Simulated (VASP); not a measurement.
# TePb: cell size against the level of theory, part 3 of 3

How close do the usual functionals, with and without dispersion, come to the cell of TePb? LASPH is on for some levels and off for others; the table marks which. The start is a cell from a database of measured crystal structures.

VASP 6.6.1, plane waves and PAW; the level of theory is named at each step.

So far. Step 5 (Relaxation with PBE + D3(BJ)): It ends at 33.82 Å³/atom, +0.3 % from the start, with -0.01 GPa left. The conventional cell has a = 6.468 Å. Against plain PBE, the dispersion term moves a by -1.5 %. Step 6 (Relaxation with r2SCAN + rVV10): It ends at 34.32 Å³/atom, +1.7 % from the start, with 0.02 GPa left. The conventional cell has a = 6.499 Å. Against plain r2SCAN, the dispersion term moves a by -0.5 %.

## 7. Relaxation with PBE + TS

This step: PBE with TS; plane waves and PAW (Te, Pb_d) (VASP 6.6.1).

The Tkatchenko-Scheffler scheme scales free-atom polarisabilities by Hirshfeld volumes.

Contents of INCAR:

```
SYSTEM = TePb
PREC = Accurate
ENCUT = 520
EDIFF = 1E-06
NELM = 100
ISMEAR = -1
SIGMA = 0.05
LREAL = .FALSE.
ALGO = Normal
GGA = PE
IVDW = 20
NBANDS = 16
LORBIT = 11
LWAVE = .FALSE.
LCHARG = .FALSE.
KPAR = 2
IBRION = 2
NSW = 60
ISIF = 3
EDIFFG = -0.01
```

Contents of POSCAR:

```
TePb
1.0
    0.0000000000      3.2310000000      3.2310000000
    3.2310000000      0.0000000000      3.2310000000
    3.2310000000      3.2310000000      0.0000000000
Te Pb
1 1
Direct
    0.5000000000      0.5000000000      0.5000000000
    0.0000000000      0.0000000000      0.0000000000
```

Contents of KPOINTS:

```
Automatic mesh
0
Gamma
5 5 5
0 0 0
```

The projector-augmented-wave data sets are Te and Pb_d (PBE family, release 64).

Run with:

```bash
mpirun -np 2 vasp_std
```

Numbers of over 12 decimals in the logs are rounded to 6 here.

Log:

```text
[... set-up lines as in an earlier step ...]
 entering main loop
       N       E                     dE             d eps       ncg     rms          rms(c)
[... 12 cycles as in an earlier step ...]
 augmentation electrons   20.698136
 total        electrons   20.698136
 augmentation electrons   3569.14643477965
 total        electrons   3569.14643477965
 augmentation electrons   5.079420
 soft         electrons   15.618716
 total        electrons   20.698136
 translations:           2           2           2
   1 F= -.81086089E+01 E0= -.81086082E+01  d E =-.810861E+01
[...]
N       E                     dE             d eps       ncg     rms          rms(c)
DAV:   1    -0.753620174365E+01   -0.33450E-01   -0.76496E-01   408   0.142E+01    0.835E-01
DAV:   2    -0.751548192774E+01    0.20720E-01   -0.39953E-02   400   0.331E+00    0.311E-01
DAV:   3    -0.751173855220E+01    0.37434E-02   -0.15389E-02   408   0.187E+00    0.639E-02
DAV:   4    -0.751174585087E+01   -0.72987E-05   -0.25766E-04   360   0.158E-01    0.470E-02
[...]
2 F= -.81094489E+01 E0= -.81094482E+01  d E =-.839999E-03
 trial-energy change:   -0.000840  1 .order   -0.000569   -0.001898    0.000759
 step:   0.8088(harm=  0.7143)  dis= 0.00000  next Energy=    -8.109520 (dE=-0.911E-03)
[...]
N       E                     dE             d eps       ncg     rms          rms(c)
DAV:   1    -0.751111867876E+01    0.62074E-03   -0.27557E-02   408   0.266E+00    0.160E-01
DAV:   2    -0.751035288546E+01    0.76579E-03   -0.14629E-03   408   0.637E-01    0.592E-02
DAV:   3    -0.751021942482E+01    0.13346E-03   -0.55265E-04   400   0.355E-01    0.120E-02
DAV:   4    -0.751022185467E+01   -0.24298E-05   -0.94599E-06   352   0.295E-02    0.911E-03
DAV:   5    -0.751022459880E+01   -0.27441E-05   -0.25008E-06   344   0.143E-02    0.219E-03
DAV:   6    -0.751022451513E+01    0.83669E-07   -0.19007E-07   184   0.701E-03
 augmentation electrons   20.704727
 total        electrons   20.704727
 augmentation electrons   3602.09122564359
 total        electrons   3602.09122564359
 augmentation electrons   5.087503
 soft         electrons   15.617224
 total        electrons   20.704728
 translations:           2           2           2
   3 F= -.81094997E+01 E0= -.81094990E+01  d E =-.890837E-03
[...]
reached required accuracy - stopping structural energy minimisation
```

It took 55 s on 2 MPI ranks of AMD EPYC 7R43, shared host; peak memory 0.34 GiB.

OUTCAR, selected parts (step 7):

```text
  Edisp (eV):   -0.59928

  Total      -0.01961    -0.01961    -0.01961    -0.00000    -0.00000     0.00000
  in kB      -0.46127    -0.46127    -0.46127    -0.00000    -0.00000     0.00000
  external pressure =       -0.46 kB  Pullay stress =        0.00 kB

 POSITION                                       TOTAL-FORCE (eV/Angst)
 -----------------------------------------------------------------------------------
      3.24121      3.24121      3.24121         0.000000     -0.000000      0.000000
      0.00000      0.00000      0.00000        -0.000000      0.000000     -0.000000
 -----------------------------------------------------------------------------------
    total drift:                               -0.000000      0.000000      0.000000

  FREE ENERGIE OF THE ION-ELECTRON SYSTEM (eV)
  ---------------------------------------------------
  free  energy   TOTEN  =        -8.1094997102 eV

  energy  without entropy=       -8.1094983735  energy(sigma->0) =       -8.10949904

[... 2 parts as in an earlier step ...]

[... 2 further parts left out ...]
[key lines of the parts left out:]
E-fermi :   5.9723
```

It ends at 34.05 Å³/atom, +1.0 % from the start, with -0.05 GPa left. The conventional cell has a = 6.482 Å. Against plain PBE, the dispersion term moves a by -1.3 %.

## 8. Relaxation with SCAN

This step: SCAN; plane waves and PAW (Te, Pb_d) (VASP 6.6.1).

SCAN adds the kinetic-energy density; it is numerically more delicate than r2SCAN.

Changes to INCAR since step 7:

```diff
@@ -9,4 +9,4 @@
 ALGO = Normal
-GGA = PE
-IVDW = 20
+METAGGA = SCAN
+LASPH = .TRUE.
 NBANDS = 16
```

POSCAR is that of step 7.

KPOINTS is that of step 7.

Run with:

```bash
mpirun -np 2 vasp_std
```

Log:

```text
[... set-up lines as in an earlier step ...]
 entering main loop
       N       E                     dE             d eps       ncg     rms          rms(c)
DAV:   1     0.434605202516E+02    0.43461E+02   -0.96091E+03   328   0.123E+03
DAV:   2    -0.108199675688E+03   -0.15166E+03   -0.14711E+03   336   0.311E+02
DAV:   3    -0.117825859290E+03   -0.96262E+01   -0.95918E+01   416   0.835E+01
DAV:   4    -0.118073777240E+03   -0.24792E+00   -0.24789E+00   392   0.158E+01
[...]
DAV:  17    -0.113749628340E+03    0.62074E-05   -0.23048E-07   184   0.460E-03    0.243E-03
DAV:  18    -0.113749626342E+03    0.19975E-05   -0.47179E-08   184   0.258E-03    0.111E-03
DAV:  19    -0.113749626255E+03    0.87471E-07   -0.60847E-09   184   0.977E-04
   1 F= -.11374963E+03 E0= -.11374963E+03  d E =-.113750E+03
[...]
2 F= -.11375129E+03 E0= -.11375129E+03  d E =-.166253E-02
[...]
3 F= -.11375156E+03 E0= -.11375156E+03  d E =-.193427E-02
[...]
4 F= -.11375156E+03 E0= -.11375156E+03  d E =-.192901E-02
[...]
reached required accuracy - stopping structural energy minimisation
```

The job ended after 4.4 min (2 MPI ranks; peak memory 0.34 GiB; 8.2 min of CPU time).

Parts of OUTCAR (step 8):

```text
  Total       -0.0010943     -0.0010943     -0.0010943      0.0000000     -0.0000000      0.0000000
  in kB       -0.0255862     -0.0255862     -0.0255862      0.0000000     -0.0000000      0.0000000
  external PRESSURE =      -0.0255862 kB  Pullay stress =       0.0000000 kB

 POSITION                                       TOTAL-FORCE (eV/Angst)
 -----------------------------------------------------------------------------------
      3.24790      3.24790      3.24790         0.000000      0.000000      0.000000
      3.24790     -0.00000      3.24790        -0.000000     -0.000000     -0.000000
 -----------------------------------------------------------------------------------
    total drift:                                0.000000      0.000000      0.000000

  FREE ENERGIE OF THE ION-ELECTRON SYSTEM (eV)
  ---------------------------------------------------
  free  energy   TOTEN  =      -113.7515552657 eV

  energy  without entropy=     -113.7515548885  energy(sigma->0) =     -113.75155508

[... 2 parts as in an earlier step ...]

[... 2 further parts left out ...]
[key lines of the parts left out:]
E-fermi :   5.7615
```

It ends at 34.26 Å³/atom, +1.6 % from the start, with 0.00 GPa left. The conventional cell has a = 6.496 Å.

## 9. Relaxation with RPBE

This step: RPBE; plane waves and PAW (Te, Pb_d) (VASP 6.6.1).

RPBE by itself binds more weakly than PBE and expands cells.

Changes to INCAR since step 8:

```diff
@@ -9,4 +9,3 @@
 ALGO = Normal
-METAGGA = SCAN
-LASPH = .TRUE.
+GGA = RP
 NBANDS = 16
```

POSCAR is that of step 8.

KPOINTS is that of step 8.

Run with:

```bash
mpirun -np 2 vasp_std
```

Log:

```text
[banner, memory and clock lines left out]
running    2 mpi-ranks, on    1 nodes
[...]
[... a notice as in an earlier step ...]

 LDA part: xc-table for (Slater+PW92), standard interpolation
 POSCAR, INCAR and KPOINTS ok, starting setup
[...]
entering main loop
       N       E                     dE             d eps       ncg     rms          rms(c)
DAV:   1     0.148989695179E+03    0.14899E+03   -0.93797E+03   328   0.120E+03
DAV:   2     0.285849869762E+01   -0.14613E+03   -0.14173E+03   344   0.306E+02
DAV:   3    -0.663610129061E+01   -0.94946E+01   -0.94686E+01   424   0.831E+01
DAV:   4    -0.688051256316E+01   -0.24441E+00   -0.24439E+00   400   0.156E+01
[...]
DAV:  10    -0.677804244691E+01   -0.11321E-03   -0.27399E-04   360   0.116E-01    0.132E-02
DAV:  11    -0.677805896236E+01   -0.16515E-04   -0.65310E-05   416   0.774E-02    0.184E-02
DAV:  12    -0.677805848441E+01    0.47795E-06   -0.25425E-06   360   0.103E-02
   1 F= -.67780585E+01 E0= -.67780581E+01  d E =-.677806E+01
[...]
DAV:   9    -0.683888896509E+01   -0.14107E-06   -0.20168E-06   328   0.782E-03
   2 F= -.68388890E+01 E0= -.68388888E+01  d E =-.608305E-01
 trial-energy change:   -0.060830  1 .order   -0.065896   -0.165051    0.033259
 step:   0.8086(harm=  0.8323)  dis= 0.00000  next Energy=    -6.842108 (dE=-0.640E-01)
[...]
N       E                     dE             d eps       ncg     rms          rms(c)
DAV:   1    -0.691591297400E+01   -0.77024E-01   -0.22565E+00   400   0.229E+01    0.144E+00
DAV:   2    -0.685292304882E+01    0.62990E-01   -0.11966E-01   408   0.559E+00    0.540E-01
DAV:   3    -0.684183186402E+01    0.11091E-01   -0.45822E-02   400   0.314E+00    0.110E-01
DAV:   4    -0.684193041595E+01   -0.98552E-04   -0.74222E-04   344   0.251E-01    0.800E-02
DAV:   5    -0.684199457547E+01   -0.64160E-04   -0.22149E-04   376   0.121E-01    0.178E-02
DAV:   6    -0.684199313367E+01    0.14418E-05   -0.16251E-05   424   0.580E-02    0.632E-03
DAV:   7    -0.684199111783E+01    0.20158E-05   -0.19283E-06   360   0.836E-03    0.163E-03
DAV:   8    -0.684199131117E+01   -0.19334E-06   -0.40934E-08   168   0.156E-03
   3 F= -.68419913E+01 E0= -.68419911E+01  d E =-.639328E-01
[...]
reached required accuracy - stopping structural energy minimisation
```

Run time: 39 s. Hardware: 2 MPI ranks; peak memory 0.34 GiB; 69 s of CPU time.

From OUTCAR (step 9):

```text
  Total        0.0052618      0.0052618      0.0052618      0.0000000     -0.0000000      0.0000000
  in kB        0.1145471      0.1145471      0.1145471      0.0000000     -0.0000000      0.0000000
  external PRESSURE =       0.1145471 kB  Pullay stress =       0.0000000 kB

 POSITION                                       TOTAL-FORCE (eV/Angst)
 -----------------------------------------------------------------------------------
      3.32617      3.32617      3.32617         0.000000      0.000000      0.000000
      0.00000      0.00000      0.00000         0.000000     -0.000000     -0.000000
 -----------------------------------------------------------------------------------
    total drift:                               -0.000000      0.000000      0.000000

  FREE ENERGIE OF THE ION-ELECTRON SYSTEM (eV)
  ---------------------------------------------------
  free  energy   TOTEN  =        -6.8419913112 eV

  energy  without entropy=       -6.8419908570  energy(sigma->0) =       -6.84199108

[... 2 parts as in an earlier step ...]

[... 2 further parts left out ...]
[key lines of the parts left out:]
E-fermi :   5.2499
```

After so large a change of volume the plane waves of the start cell no longer fit, so the final stress carries a basis-set error.

It ends at 36.80 Å³/atom, +9.1 % from the start, with 0.01 GPa left. The conventional cell has a = 6.652 Å.

## 10. The cells as a table

This step: relaxed cells at several levels; plane waves and PAW (VASP 6.6.1).

No new run; the numbers come from the runs before.

Lengths are those of the conventional cell; cost is the wall time of each run, as given at its step, times its ranks, without the set-up around it; LASPH differs between rows, which moves results and costs too. Results by level, by row:

| level | volume (Å³/atom) | change from the start (%) | a (Å) | cost (core minutes) | LASPH |
| --- | --- | --- | --- | --- | --- |
| LDA | 32.58 | -3.4 | 6.388 | 0.7 | off |
| PBE | 35.4 | 5 | 6.567 | 0.833 | off |
| r2SCAN | 34.89 | 3.4 | 6.535 | 4.23 | on |
| PBE + D3(BJ) | 33.82 | 0.3 | 6.468 | 0.48 | off |
| r2SCAN + rVV10 | 34.32 | 1.7 | 6.499 | 8.67 | on |
| PBE + TS | 34.05 | 1 | 6.482 | 1.84 | off |
| SCAN | 34.26 | 1.6 | 6.496 | 8.7 | on |
| RPBE | 36.8 | 9.1 | 6.652 | 1.3 | off |

## 11. What came out

```yaml
volume_lda: 32.58 Å³/atom
volume_pbe: 35.40 Å³/atom
volume_r2scan: 34.89 Å³/atom
volume_pbe_d3_bj: 33.82 Å³/atom
volume_r2scan_rvv10: 34.32 Å³/atom
volume_pbe_ts: 34.05 Å³/atom
volume_scan: 34.26 Å³/atom
volume_rpbe: 36.80 Å³/atom
```

For TePb the levels give volumes between 32.58 Å³/atom (LDA) and 36.80 Å³/atom (RPBE), a spread of 13.0 %, while the cost of the finished runs spans a factor of 18. Within 1 % of experiment on every length: LDA, PBE + D3(BJ), r2SCAN + rVV10, PBE + TS and SCAN. The nearest, PBE + D3(BJ), is among the cheap ones. Thermal and zero-point expansion, often some tenths of a per cent in length, bear on this order: with the measured lengths lowered by an assumed 0.4 % the nearest becomes LDA. The costs hold the number of ionic steps as well as the price of the functional. The closing table has room for seven levels; SCAN stands in the table of levels alone. Adding D3(BJ) to PBE changes the volume by -4.5 % (a by -1.5 %). Adding rVV10 to r2SCAN changes the volume by -1.6 % (a by -0.5 %). Adding TS to PBE changes the volume by -3.8 % (a by -1.3 %). Within 0.02 Å all end in space group Fm-3m; the runs can't lower the symmetry of the start. Spin-orbit coupling is left out. LASPH is on for some levels and off for others, so differences between them are not the functional's alone. Each is a single relaxation on the plane waves of the start cell, so larger changes of volume carry a basis-set error that was not tested here.

Computed beside measured:

| quantity | measured | LDA | PBE | r2SCAN | PBE + D3(BJ) | r2SCAN + rVV10 | PBE + TS | RPBE |
| --- | --- | --- | --- | --- | --- | --- | --- | --- |
| lattice constant a (Å) | 6.4397 | 6.388 (-0.8 %) | 6.567 (+2.0 %) | 6.535 (+1.5 %) | 6.468 (+0.4 %) | 6.499 (+0.9 %) | 6.482 (+0.7 %) | 6.652 (+3.3 %) |

Measured values from arxiv:1709.02863 (2017).

How well it matches: For the lattice constant a, of the levels listed nearest comes PBE + D3(BJ) (+0.4 %, good agreement) and farthest RPBE (+3.3 %, a clear miss). The grades are ours: good and fair within 0.7 and 1.5 % for the lattice constant a. For lattice constants the calculation has a static lattice, without zero-point motion or thermal expansion (measured at up to 125 K).

[Lines on the potential files, build, host, timing and source positions are cut from VASP's logs without a mark.]

[Logs are printed without paths, hosts, clocks, repeated set-up lines and the standing remarks that a program may print on its own settings, such as how far it seeks lower states.]

[Hosts, paths, dates, database ids (printed as entryN), source tags and the programs' standing remarks are cut or masked in the printed files.]

[A measured line is paired with the nearest computed mode of its activity, which favours agreement.]

[In band tables of VASP the shares of atoms and orbitals are scaled to a sum of 1 inside the atoms' spheres.]
